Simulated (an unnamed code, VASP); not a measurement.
## HfS2: VASP beside the unnamed code

Wanted: the spread between two codes on one cell, functional and k mesh. The cell is taken from a series of runs on this material, whose earlier steps may have relaxed, scaled, displaced or heated it; both programs get it as it stands.

Program: the unnamed code. Level of theory: plane waves, with VASP 6.6.1 beside it; PBE with D3(BJ). Results are calculated unless marked as measured.

## 1. The starting structure

It takes space group P-3m1 (No. 164, trigonal). Conventional cell: a = 3.616 Å, b = 3.616 Å, c = 5.537 Å, α = 90.00°, β = 90.00°, γ = 120.00°. Nearest to S lie 3 Hf at 2.54 Å. Nearest to Hf lie 6 S at 2.54 Å. Farther neighbours and most contacts between anions are not listed.

## 2. VASP: zone-centre phonons, PBE with D3(BJ)

Second derivatives magnify differences that forces hide, and they need a tight electronic threshold.

Lines of VASP's logs that name or quote its potential files are left out.

Input file INCAR:

```
SYSTEM = HfS2
PREC = Accurate
ENCUT = 500
EDIFF = 1E-08
NELM = 120
ISMEAR = 0
SIGMA = 0.01
LREAL = .FALSE.
ALGO = Normal
GGA = PE
IVDW = 12
NBANDS = 17
LASPH = .TRUE.
LORBIT = 11
LWAVE = .FALSE.
LCHARG = .FALSE.
ISIF = 2
IBRION = 6
NFREE = 2
POTIM = 0.015
NSW = 1
GGA_COMPAT = .FALSE.
EFERMI = MIDGAP
KPAR = 2
```

Input file POSCAR:

```
HfS2
1.0
    3.6161886017      0.0000000000      0.0000000000
   -1.8080943008      3.1317111940      0.0000000000
    0.0000000000      0.0000000000      5.5373900490
S Hf
2 1
Direct
    0.6666666668      0.3333333332      0.7397567714
    0.3333333332      0.6666666668      0.2602432286
    0.0000000000      0.0000000000      0.0000000000
```

Input file KPOINTS:

```
Automatic mesh
0
Gamma
12 12 8
0 0 0
```

Potentials, in the order of the species: S and Hf_pv (PBE family, release 64).

Started as:

```
$ mpirun -np 2 vasp_std
```

Numbers of over 12 decimals in the logs are rounded to 6 here.

The log of the run:

```text
[banner, memory and clock lines left out]
running    2 mpi-ranks, on    1 nodes
 distrk:  each k-point on    1 cores,    2 groups
 distr:  one band on    1 cores,    1 groups

 POSCAR found type information on POSCAR S Hf
 POSCAR found :  2 types and       3 ions
 LDA part: xc-table for (Slater+PW92), standard interpolation
 POSCAR, INCAR and KPOINTS ok, starting setup
 FFT: planning ... GRIDC
 FFT: planning ... GRID_SOFT
 FFT: planning ... GRID
 WAVECAR not read
 entering main loop
       N       E                     dE             d eps       ncg     rms          rms(c)
DAV:   1     0.890495056205E+02    0.89050E+02   -0.10854E+04  4454   0.112E+03
DAV:   2    -0.196521524075E+02   -0.10870E+03   -0.10583E+03  5883   0.239E+02
DAV:   3    -0.245144421229E+02   -0.48623E+01   -0.48478E+01  6035   0.447E+01
DAV:   4    -0.245674446784E+02   -0.53003E-01   -0.52978E-01  6182   0.542E+00
DAV:   5    -0.245684861179E+02   -0.10414E-02   -0.10413E-02  6270   0.700E-01    0.501E+01
DAV:   6    -0.229019875783E+02    0.16665E+01   -0.47352E+00  5152   0.105E+01    0.371E+01
DAV:   7    -0.228603260353E+02    0.41662E-01   -0.15848E+00  6062   0.735E+00    0.363E+00
DAV:   8    -0.228097049146E+02    0.50621E-01   -0.23444E-01  5349   0.281E+00    0.176E+00
DAV:   9    -0.228060715925E+02    0.36333E-02   -0.27280E-02  5916   0.981E-01    0.671E-01
DAV:  10    -0.228062147857E+02   -0.14319E-03   -0.29855E-03  5517   0.296E-01    0.341E-01
DAV:  11    -0.228062718499E+02   -0.57064E-04   -0.14316E-04  5961   0.826E-02    0.212E-01
DAV:  12    -0.228062620725E+02    0.97774E-05   -0.37702E-05  5419   0.333E-02    0.292E-02
DAV:  13    -0.228062632749E+02   -0.12025E-05   -0.47676E-06  6000   0.128E-02    0.287E-03
DAV:  14    -0.228062633888E+02   -0.11384E-06   -0.38020E-07  5721   0.359E-03    0.417E-03
DAV:  15    -0.228062634052E+02   -0.16417E-07   -0.43793E-08  6031   0.122E-03    0.139E-03
DAV:  16    -0.228062634264E+02   -0.21188E-07   -0.14675E-08  4782   0.709E-04    0.491E-04
DAV:  17    -0.228062634193E+02    0.71316E-08   -0.44120E-10  2813   0.127E-04
   1 F= -.23870657E+02 E0= -.23870657E+02  d E =0.000000E+00
[... from here on, the cycles between the ionic steps are left out ...]
   2 F= -.23870085E+02 E0= -.23870085E+02  d E =0.000000E+00
   3 F= -.23870085E+02 E0= -.23870085E+02  d E =0.000000E+00
   4 F= -.23870475E+02 E0= -.23870475E+02  d E =0.000000E+00
   5 F= -.23868433E+02 E0= -.23868433E+02  d E =0.000000E+00
   6 F= -.23870190E+02 E0= -.23870190E+02  d E =0.000000E+00
   7 F= -.23870190E+02 E0= -.23870190E+02  d E =0.000000E+00
   8 F= -.23868877E+02 E0= -.23868877E+02  d E =0.000000E+00
 Finite differences progress:
  Degree of freedom:   4/  4
  Displacement:        1/  2
  Total:               7/  8
 bond charge predicted
       N       E                     dE             d eps       ncg     rms          rms(c)
DAV:   1    -0.227916435094E+02    0.12839E-01   -0.25955E+00  4460   0.125E+01    0.969E-01
DAV:   2    -0.228045542729E+02   -0.12911E-01   -0.14983E-01  5441   0.267E+00    0.414E-01
DAV:   3    -0.228045752963E+02   -0.21023E-04   -0.20963E-03  5905   0.381E-01    0.236E-01
DAV:   4    -0.228044897122E+02    0.85584E-04   -0.30371E-04  6264   0.102E-01    0.129E-01
DAV:   5    -0.228044805793E+02    0.91329E-05   -0.93168E-05  5539   0.688E-02    0.667E-02
DAV:   6    -0.228044822425E+02   -0.16632E-05   -0.81595E-06  6025   0.204E-02    0.375E-02
DAV:   7    -0.228044831922E+02   -0.94967E-06   -0.94762E-06  4796   0.160E-02    0.189E-02
DAV:   8    -0.228044827745E+02    0.41771E-06   -0.15165E-06  4868   0.695E-03    0.784E-03
DAV:   9    -0.228044827936E+02   -0.19113E-07   -0.35814E-07  5593   0.312E-03    0.254E-03
DAV:  10    -0.228044827992E+02   -0.56382E-08   -0.10053E-08  3685   0.659E-04
   9 F= -.23868877E+02 E0= -.23868877E+02  d E =0.000000E+00
 Finite differences progress:
  Degree of freedom:   4/  4
  Displacement:        2/  2
  Total:               8/  8
```

From OUTCAR (step 2):

```text
ion  position               nearest neighbor table
   1  0.667  0.333  0.740-   3 2.54   3 2.54   3 2.54
   2  0.333  0.667  0.260-   3 2.54   3 2.54   3 2.54
   3  0.000  0.000  0.000-   1 2.54   2 2.54   1 2.54   2 2.54   1 2.54   2 2.54

  LATTYP: Found a hexagonal cell.
 ALAT       =     3.6161886017
 C/A-ratio  =     1.5312779998

 Subroutine GETGRP returns: Found 12 space group operations
 (whereof 12 operations were pure point group operations)

The static configuration has the point symmetry D_3d.

 Found    131 irreducible k-points:

   k-points           NKPTS =    131   k-points in BZ     NKDIM =    131   number of bands    NBANDS=     17

   dimension x,y,z NGX =    28 NGY =   28 NGZ =   40
   dimension x,y,z NGXF=    56 NGYF=   56 NGZF=   80

   ENCUT  =  500.0 eV  36.75 Ry    6.06 a.u.   6.59  6.59 10.10*2*pi/ulx,y,z

   NELECT =      22.0000    total number of electrons

 k-points in reciprocal lattice and weights: Automatic mesh
   0.00000000  0.00000000  0.00000000       0.001
   0.08333333 -0.00000000  0.00000000       0.005
   0.16666667 -0.00000000  0.00000000       0.005
   0.25000000  0.00000000  0.00000000       0.005
   0.33333333 -0.00000000  0.00000000       0.005
   0.41666667  0.00000000  0.00000000       0.005
   0.50000000  0.00000000  0.00000000       0.003
   0.08333333  0.08333333  0.00000000       0.005
   0.16666667  0.08333333  0.00000000       0.010
[...]
0.33333333  0.25000000  0.50000000       0.010
   0.33333333  0.33333333  0.50000000       0.002

 Edisp (eV)   -1.06439

 average (electrostatic) potential at core
       1 -86.6137       2 -86.5466       3 -38.5323

 E-fermi :   4.6760

 k-point     1 :       0.0000    0.0000    0.0000
  band No.  band energies     occupation
    ...
      7       1.1113      2.00000
      8       1.1113      2.00000
      9       3.8990      2.00000
     10       3.8990      2.00000
     11       4.3400      2.00000
     12       5.9507      0.00000
     13       5.9507      0.00000
     14       6.5758      0.00000
     15       9.1768      0.00000
     16       9.1768      0.00000
    ...

 k-point     2 :       0.0833   -0.0000    0.0000
  band No.  band energies     occupation
    ...
      7       1.0395      2.00000
      8       1.1555      2.00000
      9       3.3533      2.00000
     10       3.6833      2.00000
     11       4.2762      2.00000
     12       5.9748      0.00000
     13       6.1952      0.00000
     14       6.6958      0.00000
     15       8.9264      0.00000
     16       9.1837      0.00000
    ...

 k-point     3 :       0.1667   -0.0000    0.0000
  band No.  band energies     occupation
    ...
      7       0.8879      2.00000
      8       1.2698      2.00000
      9       2.2712      2.00000
     10       3.2595      2.00000
     11       3.9955      2.00000
     12       5.8067      0.00000
     13       6.6800      0.00000
     14       7.0204      0.00000
     15       9.0794      0.00000
     16       9.2912      0.00000
    ...

 Edisp (eV)   -1.06439

  Total      -0.25151    -0.25151     0.67955    -0.00000     0.00000     0.00000
  in kB      -6.42578    -6.42578    17.36186    -0.00000     0.00000     0.00000
  external pressure =        1.50 kB  Pullay stress =        0.00 kB

  energy-cutoff  :      500.00
  volume of cell :       62.71
      direct lattice vectors                 reciprocal lattice vectors
     3.616188602  0.000000000  0.000000000     0.276534249  0.159657123  0.000000000
    -1.808094301  3.131711194  0.000000000     0.000000000  0.319314246  0.000000000
     0.000000000  0.000000000  5.537390049     0.000000000  0.000000000  0.180590493

 POSITION                                       TOTAL-FORCE (eV/Angst)
 -----------------------------------------------------------------------------------
      1.80809      1.04390      4.09632        -0.000000     -0.000000     -0.051592
     -0.00000      2.08781      1.44107         0.000000     -0.000000     -0.185994
      0.00000      0.00000     -0.01500        -0.000000      0.000000      0.237586
 -----------------------------------------------------------------------------------
    total drift:                                0.000001     -0.000000     -0.000071

  FREE ENERGIE OF THE ION-ELECTRON SYSTEM (eV)
  ---------------------------------------------------
  free  energy   TOTEN  =       -23.8688768271 eV

  energy  without entropy=      -23.8688768271  energy(sigma->0) =      -23.86887683

 Eigenvectors and eigenvalues of the dynamical matrix
 ----------------------------------------------------

   1 f  =   10.127297 THz    63.631684 2PiTHz  337.810269 cm-1    41.883116 meV
             X         Y         Z           dx          dy          dz
      1.808094  1.043904  4.096322     0.000000    0.000000    0.707107
     -0.000000  2.087807  1.441068    -0.000000   -0.000000   -0.707107
      0.000000  0.000000  0.000000    -0.000000   -0.000000   -0.000000

   2 f  =    9.057893 THz    56.912421 2PiTHz  302.138794 cm-1    37.460419 meV
             X         Y         Z           dx          dy          dz
      1.808094  1.043904  4.096322    -0.000000   -0.000000   -0.606508
     -0.000000  2.087807  1.441068    -0.000000   -0.000000   -0.606508
      0.000000  0.000000  0.000000    -0.000000    0.000000    0.514097

   3 f  =    7.851688 THz    49.333610 2PiTHz  261.904117 cm-1    32.471957 meV
             X         Y         Z           dx          dy          dz
      1.808094  1.043904  4.096322    -0.263948   -0.655997    0.000000
     -0.000000  2.087807  1.441068     0.263948    0.655997   -0.000000
      0.000000  0.000000  0.000000    -0.000000    0.000000    0.000000

   4 f  =    7.851688 THz    49.333610 2PiTHz  261.904117 cm-1    32.471957 meV
             X         Y         Z           dx          dy          dz
      1.808094  1.043904  4.096322    -0.655997    0.263948    0.000000
     -0.000000  2.087807  1.441068     0.655997   -0.263948   -0.000000
      0.000000  0.000000  0.000000    -0.000000   -0.000000   -0.000000

   5 f  =    4.642534 THz    29.169901 2PiTHz  154.858261 cm-1    19.199969 meV
             X         Y         Z           dx          dy          dz
      1.808094  1.043904  4.096322     0.226375    0.562623   -0.000000
     -0.000000  2.087807  1.441068     0.226375    0.562623    0.000000
      0.000000  0.000000  0.000000    -0.191944   -0.477049    0.000000

   6 f  =    4.642534 THz    29.169901 2PiTHz  154.858261 cm-1    19.199969 meV
             X         Y         Z           dx          dy          dz
      1.808094  1.043904  4.096322     0.562623   -0.226375    0.000000
     -0.000000  2.087807  1.441068     0.562623   -0.226375   -0.000000
      0.000000  0.000000  0.000000    -0.477049    0.191944   -0.000000

   7 f/i=    0.000339 THz     0.002127 2PiTHz    0.011293 cm-1     0.001400 meV
             X         Y         Z           dx          dy          dz
      1.808094  1.043904  4.096322    -0.000000   -0.000000    0.363522
     -0.000000  2.087807  1.441068    -0.000000   -0.000000    0.363522
      0.000000  0.000000  0.000000    -0.000000   -0.000000    0.857732

   8 f/i=    0.000472 THz     0.002963 2PiTHz    0.015731 cm-1     0.001950 meV
             X         Y         Z           dx          dy          dz
      1.808094  1.043904  4.096322    -0.062405   -0.358211   -0.000000
     -0.000000  2.087807  1.441068    -0.062405   -0.358211   -0.000000
      0.000000  0.000000  0.000000    -0.147198   -0.844934   -0.000000

   9 f/i=    0.000472 THz     0.002963 2PiTHz    0.015731 cm-1     0.001950 meV
             X         Y         Z           dx          dy          dz
      1.808094  1.043904  4.096322    -0.358211    0.062405    0.000000
     -0.000000  2.087807  1.441068    -0.358211    0.062405    0.000000
      0.000000  0.000000  0.000000    -0.844934    0.147198    0.000000

 ELASTIC MODULI CONTR FROM IONIC RELAXATION (kBar)
 Direction    XX          YY          ZZ          XY          YZ          ZX
 --------------------------------------------------------------------------------
 XX        -476.4917   -311.6737   -574.5579     -0.0000    244.3619      0.0000
 YY        -311.6737   -476.4917   -574.5579     -0.0000   -244.3619     -0.0000
 ZZ        -574.5579   -574.5579   -837.6842     -0.0000     -0.0000     -0.0000
 XY          -0.0000     -0.0000     -0.0000    -82.4090     -0.0000    244.3617
 YZ         244.3619   -244.3619     -0.0000     -0.0000   -724.5899     -0.0000
 ZX           0.0000     -0.0000     -0.0000    244.3617     -0.0000   -724.5888
 --------------------------------------------------------------------------------

 total charge
# of ion       s       p       d       tot
------------------------------------------
    1        1.344   2.432   0.000   3.776
    2        1.344   2.432   0.000   3.776
    3        0.312   6.534   1.455   8.301
--------------------------------------------------
tot          2.999  11.398   1.455  15.853

[... 3 further parts left out ...]
```

CONTCAR:

```
HfS2
   1.00000000000000
     3.6161886016999998    0.0000000000000000    0.0000000000000000
    -1.8080943008000001    3.1317111940000002    0.0000000000000000
     0.0000000000000000    0.0000000000000000    5.5373900489999999
  S               Hf
     2     1
Direct
     0.6666666667999976    0.3333333332000024    0.7397567714000033
     0.3333333332000024    0.6666666667999976    0.2602432285999967
     0.0000000000000000    0.0000000000000000   -0.0027088573980279
```

Harder data sets than Hf_pv exist (the GW ones), and pressures, volumes and forces can shift noticeably with them.

Levels, forces or a CONTCAR printed for this step are those of its last displaced cell, not of the structure at rest.

(Part 1 of 2 ends here.)

[Lines on the potential files, build, host, timing and source positions are cut from VASP's logs without a mark.]

[Logs are printed without paths, hosts, clocks, repeated set-up lines and the standing remarks that a program may print on its own settings, such as how far it seeks lower states.]

[Hosts, paths, dates, database ids (printed as entryN), source tags and the programs' standing remarks are cut or masked in the printed files.]

[VASP runs that did not converge can be left out without a line of their own.]
